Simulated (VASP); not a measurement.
# CdS: molecular dynamics with a thermostat

CdS, F-43m (no. 216), 8 atoms in the cell. PBE, molecular dynamics; PAW potentials Cd, S (PBE set).

Ensemble: NVT; Temperature set (K): 600.

## Input

INCAR:
```
SYSTEM = CdS
  GGA = PE
  PREC = Normal
  ENCUT = 280
  EDIFF = 1E-5
  NELMIN = 4
  NELM = 60
  ALGO = Normal
  LREAL = Auto
  LASPH = .True.
  ISMEAR = 0
  SIGMA = 0.05
  ISYM = 0
  LWAVE = .False.
  LCHARG = .False.
  IBRION = 0
  NSW = 80
  POTIM = 2.0
  TEBEG = 600
  TEEND = 600
  ISIF = 2
  MDALGO = 1
  ANDERSEN_PROB = 0.05
  RANDOM_SEED = 856149 0 0
  KPAR = 2
```

KPOINTS:
```
k-points
0
Monkhorst-Pack
  2 2 2
```

POSCAR:
```
CdS
1.0
    5.8330000000      0.0000000000      0.0000000000
    0.0000000000      5.8330000000      0.0000000000
    0.0000000000      0.0000000000      5.8330000000
Cd S
4 4
Direct
    0.0000000000      0.0000000000      0.0000000000
    0.0000000000      0.5000000000      0.5000000000
    0.5000000000      0.0000000000      0.5000000000
    0.5000000000      0.5000000000      0.0000000000
    0.2500000000      0.2500000000      0.2500000000
    0.2500000000      0.7500000000      0.7500000000
    0.7500000000      0.2500000000      0.7500000000
    0.7500000000      0.7500000000      0.2500000000
```

Commands:
```
cat potpaw_PBE.64/Cd/POTCAR potpaw_PBE.64/S/POTCAR > POTCAR
mpirun -np 2 vasp_std > vasp.out
```

## Result

- Mean temperature (K): 488
- Rise of the mean potential energy above the start (meV/atom): 40.1
- Electronic steps per ionic step after the first: 4.3

Course of the run:

| Time (fs) | Temperature (K) | Potential energy less the first (meV/atom) |
|---|---|---|
| 2 | 600 | 0.0 |
| 14 | 464 | 15.4 |
| 26 | 436 | 33.9 |
| 38 | 425 | 38.5 |
| 50 | 656 | 41.9 |
| 62 | 542 | 45.0 |
| 74 | 646 | 46.4 |
| 88 | 470 | 64.0 |
| 100 | 550 | 60.1 |
| 112 | 607 | 46.5 |
| 124 | 422 | 40.6 |
| 136 | 433 | 38.4 |
| 148 | 207 | 34.9 |
| 160 | 207 | 36.3 |

REPORT:
```
MDALGO =   1
         ANDERSEN_PROB =  0.05000000
               SCALING =       0
                 CNEXP =     9.000   14.000
           RANDOM_SEED =            856149                0                0

   original number of atomic DOF:         21
   number of independent constraints:      0
   number of active DOF:                  21

========================================
         MD step No.       1
========================================

  Atomic velocities initialized by STEP_tb

  >Energies
                    E_tot             E_pot             E_kin               EPS                ES
   e_b>   -0.23799078E+02   -0.24341973E+02    0.54289532E+00    0.00000000E+00    0.00000000E+00

  >Temperature
               T_sim     T_inst
   tmprt>    600.000    600.000

  >Thermostat, num. of collisions:                0

           RANDOM_SEED =            856149              102                0

[... steps left out ...]

========================================
         MD step No.      80
========================================

  >Energies
                    E_tot             E_pot             E_kin               EPS                ES
   e_b>   -0.23864140E+02   -0.24051833E+02    0.18769302E+00    0.00000000E+00    0.00000000E+00

  >Temperature
               T_sim     T_inst
   tmprt>    600.000    207.436

  >Thermostat, num. of collisions:                0

           RANDOM_SEED =            856149             5000                0
```

OSZICAR:
```
N       E                     dE             d eps       ncg     rms          rms(c)
DAV:   1     0.361568616757E+03    0.36157E+03   -0.25838E+04   360   0.944E+02
DAV:   2    -0.584763484307E+01   -0.36742E+03   -0.36202E+03   388   0.286E+02
DAV:   3    -0.262734325652E+02   -0.20426E+02   -0.20350E+02   400   0.662E+01
DAV:   4    -0.265544188773E+02   -0.28099E+00   -0.28048E+00   408   0.765E+00
DAV:   5    -0.265587892247E+02   -0.43703E-02   -0.43689E-02   386   0.945E-01    0.163E+01
DAV:   6    -0.243952595228E+02    0.21635E+01   -0.50345E+00   426   0.164E+01    0.128E+01
DAV:   7    -0.243558005607E+02    0.39459E-01   -0.18621E+00   361   0.547E+00    0.587E+00
DAV:   8    -0.243466183870E+02    0.91822E-02   -0.27464E-01   373   0.375E+00    0.757E-01
DAV:   9    -0.243412920687E+02    0.53263E-02   -0.53365E-02   375   0.207E+00    0.228E-01
DAV:  10    -0.243416362030E+02   -0.34413E-03   -0.35060E-03   378   0.440E-01    0.180E-01
DAV:  11    -0.243417028224E+02   -0.66619E-04   -0.21060E-04   366   0.676E-02    0.175E-01
DAV:  12    -0.243417661953E+02   -0.63373E-04   -0.68446E-05   333   0.319E-02    0.111E-01
[... left out ...]
     77 T=   205. E= -.23872141E+02 F= -.24057391E+02 E0= -.24057391E+02  EK= 0.18525E+00 SP= 0.00E+00 SK= 0.00E+00
     79 T=   209. E= -.23864123E+02 F= -.24053114E+02 E0= -.24053114E+02  EK= 0.18899E+00 SP= 0.00E+00 SK= 0.00E+00
[... last step whole ...]
       N       E                     dE             d eps       ncg     rms          rms(c)
DAV:   1    -0.240518187310E+02    0.12986E-02   -0.10793E-02   430   0.683E-01    0.311E-02
DAV:   2    -0.240518336608E+02   -0.14930E-04   -0.18720E-04   372   0.542E-02    0.264E-02
DAV:   3    -0.240518328770E+02    0.78377E-06   -0.35845E-06   208   0.115E-02    0.202E-02
DAV:   4    -0.240518325995E+02    0.27748E-06   -0.56175E-06   187   0.934E-03
     80 T=   207. E= -.23864140E+02 F= -.24051833E+02 E0= -.24051833E+02  EK= 0.18769E+00 SP= 0.00E+00 SK= 0.00E+00
```

Limits: 160 fs of 8 atoms are too short for converged averages.

VASP 6.6.1 took 120 s on 2 cores (Intel Xeon 6975P-C (Granite Rapids)), a shared host.
